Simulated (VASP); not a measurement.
# TeI2 (P4_2/mnm) in VASP: a series of runs, part 2 of 2

VASP 6.6.1. Earlier steps stand in the parts before.

## Step 3: Single point, LDA

Contents of INCAR:

```
SYSTEM = TeI2
ALGO = Normal ; EDIFF = 1E-6
ENCUT = 500 ; GGA_COMPAT = .FALSE.
ISIF = 2 ; ISMEAR = 0
LASPH = .TRUE. ; LCHARG = .FALSE.
LREAL = .FALSE. ; LWAVE = .FALSE.
NBANDS = 29 ; NELM = 120
PREC = Accurate ; SIGMA = 0.1
```

Contents of KPOINTS:

```
k-points
0
G
  4 4 7
  0 0 0
```

Contents of POSCAR:

```
TeI2
1.0
    8.8622930000      0.0000000000      0.0000000000
    0.0000000000      8.8622930000      0.0000000000
    0.0000000000      0.0000000000      4.1763140000
Te I
2 4
Direct
    0.0000000000      0.0000000000      0.0000000000
    0.5000000000      0.5000000000      0.5000000000
    0.3277070000      0.3277070000      0.0000000000
    0.6722930000      0.6722930000      0.0000000000
    0.1722930000      0.8277070000      0.5000000000
    0.8277070000      0.1722930000      0.5000000000
```

Potentials or basis: VASP PAW LDA potentials, release 64 (Te, I).

Launch:

```
cat potpaw_LDA.64/Te/POTCAR potpaw_LDA.64/I/POTCAR > POTCAR
mpirun -np 1 vasp_std > vasp.out
```

OUTCAR:

```text
SYSTEM = TeI2
   EDIFF = 1E-6
   ENCUT = 500
   ISIF = 2
   ISMEAR = 0
   LASPH = .TRUE.
   LREAL = .FALSE.
   NELM = 120
   PREC = Accurate

 ion  position               nearest neighbor table
   1  0.000  0.000  0.000-   5 3.00   6 3.00   5 3.00   6 3.00
   2  0.500  0.500  0.500-   3 3.00   4 3.00   3 3.00   4 3.00
   3  0.328  0.328  0.000-   2 3.00   2 3.00
   4  0.672  0.672  0.000-   2 3.00   2 3.00
   5  0.172  0.828  0.500-   1 3.00   1 3.00
   6  0.828  0.172  0.500-   1 3.00   1 3.00

  LATTYP: Found a simple tetragonal cell.
 ALAT       =     8.8622930000
 C/A-ratio  =     0.4712453086

  Lattice vectors:

 A1 = (   8.8622930000,   0.0000000000,   0.0000000000)
 A2 = (   0.0000000000,   8.8622930000,   0.0000000000)
 A3 = (   0.0000000000,   0.0000000000,   4.1763140000)

Analysis of symmetry for initial positions (statically):
=====================================================================
 Subroutine PRICEL returns:
 Original cell was already a primitive cell.

 Routine SETGRP: Setting up the symmetry group for a
 simple tetragonal supercell.

 Subroutine GETGRP returns: Found 16 space group operations
 (whereof  8 operations were pure point group operations)
 out of a pool of 16 trial point group operations.

The static configuration has the point symmetry D_2h.
 The point group associated with its full space group is D_4h.

Analysis of symmetry for dynamics (positions and initial velocities):
=====================================================================
 Subroutine PRICEL returns:
 Original cell was already a primitive cell.

 Routine SETGRP: Setting up the symmetry group for a
 simple tetragonal supercell.

 Subroutine GETGRP returns: Found 16 space group operations
 (whereof  8 operations were pure point group operations)
 out of a pool of 16 trial point group operations.

The dynamic configuration has the point symmetry D_2h.
 The point group associated with its full space group is D_4h.

 Subroutine INISYM returns: Found 16 space group operations
[... 126 lines left out ...]
  Fermi-wavevector in a.u.,A,eV,Ry     =   0.811832  1.534141  8.967217  0.659072
  Thomas-Fermi vector in A             =   1.921264
   LORBIT       =      0    0 simple, 1 ext, 2 COOP (PROOUT), +10 PAW based schemes
   GGA     = CA    functional components
   LHFCALC =     F    Hartree Fock is set to
   AEXX    =    0.0000 exact exchange contribution
   IVDW    =     0    specifies the selected vdW correction
   LEPSILON=     F    determine dielectric tensor
   LRPA    =     F    only Hartree local field effects (RPA)
 non-spin polarized calculation
 Gauss-broadening in eV      SIGMA  =   0.10
  energy-cutoff  :      500.00
  volume of cell :      328.01
 maximum number of plane-waves:      8396
 NGX is ok and might be reduce to    70
   NGX = 33   NGY = 33   NGZ = 15

 number of electron      40.0000002 magnetization

 Free energy of the ion-electron system (eV)
  ---------------------------------------------------
  ext. energy  EPLUGINS =         0.00000000
  ---------------------------------------------------
  free energy    TOTEN  =       -15.14546104 eV

  energy without entropy =      -15.14546068  energy(sigma->0) =      -15.14546086

 E-fermi :   1.4354     XC(G=0):  -7.0969

 val. band max:        1.1272968271   @ k =   0.5000   0.0000   0.0000
 cond. band min:       1.7485652293   @ k =   0.5000   0.0000   0.0000
 fundamental gap:      0.6212684022
 Fermi energy:         1.4354354559

 k-point     1 :       0.0000    0.0000    0.0000
  band No.  band energies     occupation
      1     -12.4532      2.00000
      2     -12.3120      2.00000
      3     -11.5795      2.00000
      4     -11.5795      2.00000
      5      -8.9956      2.00000
      6      -8.7670      2.00000
[... 757 lines left out ...]
     28       6.4313      0.00000
     29       6.9997      0.00000

------------------------ aborting loop because EDIFF is reached ----------------------------------------

  FORCE on cell =-STRESS in cart. coord.  units (eV):
  Direction    XX          YY          ZZ          XY          YZ          ZX
  --------------------------------------------------------------------------------------
  -------------------------------------------------------------------------------------
  Total       -2.8751698     -2.8751698     -4.1814055      0.0000000      0.0000000      0.0000000
  in kB      -14.0439325    -14.0439325    -20.4243156      0.0000000      0.0000000      0.0000000
  external PRESSURE =     -16.1707269 kB  Pullay stress =       0.0000000 kB

 VOLUME and BASIS-vectors are now :
 -----------------------------------------------------------------------------
  energy-cutoff  :      500.00
  volume of cell :      328.01
      direct lattice vectors                 reciprocal lattice vectors
     8.862293000  0.000000000  0.000000000     0.112837614  0.000000000  0.000000000
     0.000000000  8.862293000  0.000000000     0.000000000  0.112837614  0.000000000
     0.000000000  0.000000000  4.176314000     0.000000000  0.000000000  0.239445597

 POSITION                                       TOTAL-FORCE (eV/Angst)
 -----------------------------------------------------------------------------------
      0.00000      0.00000      0.00000         0.000000      0.000000      0.000000
      4.43115      4.43115      2.08816         0.000000      0.000000      0.000000
      2.90424      2.90424      0.00000         0.166659      0.166659     -0.000000
      5.95806      5.95806      0.00000        -0.166659     -0.166659      0.000000
      1.52691      7.33538      2.08816        -0.166659      0.166659      0.000000
      7.33538      1.52691      2.08816         0.166659     -0.166659      0.000000
 -----------------------------------------------------------------------------------
    total drift:                               -0.000000     -0.000000      0.000000

  FREE ENERGIE OF THE ION-ELECTRON SYSTEM (eV)
  ---------------------------------------------------
  free  energy   TOTEN  =       -15.1454610449 eV

  energy  without entropy=      -15.1454606785  energy(sigma->0) =      -15.14546086
```

stdout:

```text
POSCAR found type information on POSCAR TeI
 POSCAR found :  2 types and       6 ions
 scaLAPACK will be used
 LDA part: xc-table for (Slater(with rela. corr.)+CA(PZ))
 , standard interpolation
 POSCAR, INCAR and KPOINTS ok, starting setup
 FFT: planning ... GRIDC
 FFT: planning ... GRID_SOFT
 FFT: planning ... GRID
 WAVECAR not read
 entering main loop
```

It took 3.6 min on 1 thread of Intel Xeon Platinum 8259CL at 2.50GHz (Skylake/Cascade Lake), shared host; peak memory 0.4 GiB.

Results:

```yaml
Free_energy: -15.1455 eV
Pressure: -1.6 GPa
Largest_force: 0.236 eV/Å
Band_gap_on_the_k_mesh: 0.62 eV
```

Forces in eV/Å, atoms in the order of the input:
```
Te   0.000  0.000  0.000
Te   0.000  0.000  0.000
I    0.167  0.167  0.000
I   -0.167 -0.167  0.000
I   -0.167  0.167  0.000
I    0.167 -0.167  0.000
```

Levels at points of the mesh, in eV from the valence-band top:
```tsv
k point	band 17	band 18	band 19	band 20	band 21	band 22	band 23	band 24
(0.00, 0.00, 0.00)	-1.78	-1.68	-0.19	-0.19	0.88	0.88	1.02	1.20
(0.50, 0.00, 0.00)	-1.69	-1.69	0.00	0.00	0.62	0.62	1.10	1.10
(0.50, 0.50, 0.00)	-1.78	-1.78	-0.14	-0.14	0.81	0.81	1.11	1.11
```

Caveat: semilocal functionals underestimate gaps, and a narrow one can read as zero; spin-orbit coupling is left out, which moves the levels of the heavy elements.

## Step 4: Single point, PBEsol

Contents of INCAR:

```
  ALGO = Normal
  EDIFF = 1E-6
  ENCUT = 500
  GGA = PS
  GGA_COMPAT = False
  ISIF = 2
  ISMEAR = 0
  LASPH = True
  LCHARG = True
  LELF = True
  LREAL = False
  LVHAR = True
  LWAVE = False
  NBANDS = 29
  NELM = 120
  PREC = Accurate
  SIGMA = 0.1
```

Contents of KPOINTS:

```
k-points
0
Gamma
  4 4 7
```

POSCAR is that of step 3.

Potentials or basis: VASP PAW PBE potentials, release 64 (Te, I).

Launch:

```
cat potpaw_PBE.64/Te/POTCAR potpaw_PBE.64/I/POTCAR > POTCAR
mpirun -np 1 vasp_std > vasp.out
```

Wall time 3.6 min (1 thread of Intel Xeon Platinum 8259CL at 2.50GHz (Skylake/Cascade Lake), shared host); peak memory 0.48 GiB.

Results (log left out):

```yaml
Free_energy: -13.9470 eV
Pressure: -1.0 GPa
Largest_force: 0.178 eV/Å
Band_gap_on_the_k_mesh: 0.68 eV
```

Forces in eV/Å, atoms in the order of the input:
```
Te   0.000  0.000  0.000
Te   0.000  0.000  0.000
I    0.126  0.126  0.000
I   -0.126 -0.126  0.000
I   -0.126  0.126  0.000
I    0.126 -0.126  0.000
```

Stress tensor (GPa, compression positive):
```
-0.80  0.00  0.00
 0.00 -0.80  0.00
 0.00  0.00 -1.32
```

Levels at points of the mesh, in eV from the valence-band top:
```tsv
k point	band 18	band 19	band 20	band 21	band 22	band 23
(0.00, 0.00, 0.00)	-1.70	-0.19	-0.19	0.93	0.93	1.05
(0.50, 0.00, 0.00)	-1.68	0.00	0.00	0.68	0.68	1.14
(0.50, 0.50, 0.00)	-1.78	-0.14	-0.14	0.87	0.87	1.15
```

Caveat: semilocal functionals underestimate gaps, and a narrow one can read as zero; the PAW data sets were made with another functional, which shifts forces and pressure a little; spin-orbit coupling is left out, which moves the levels of the heavy elements.

## Step 5: The runs side by side

| level | potentials or basis | gap on the mesh (eV) | pressure (GPa) | largest force (eV/Å) |
| --- | --- | --- | --- | --- |
| BLYP | VASP PAW PBE potentials, release 64 (Te, I) | 0.74 | 1.6 | 0.35 |
| LDA | VASP PAW LDA potentials, release 64 (Te, I) | 0.62 | -1.6 | 0.24 |
| PBEsol | VASP PAW PBE potentials, release 64 (Te, I) | 0.68 | -1.0 | 0.18 |

Alike in all rows: task single point; no spin polarisation; cell as given; k mesh 4 × 4 × 7; cutoff (eV) 500; smearing gaussian 0.1 eV.

Caveats: semilocal functionals underestimate gaps, and a narrow one can read as zero; spin-orbit coupling is left out, which moves the levels of the heavy elements; the PAW data sets were made with another functional, which shifts forces and pressure a little (at least some runs).

Total energies depend on the potentials used, so only differences within one code and one set of settings carry meaning.
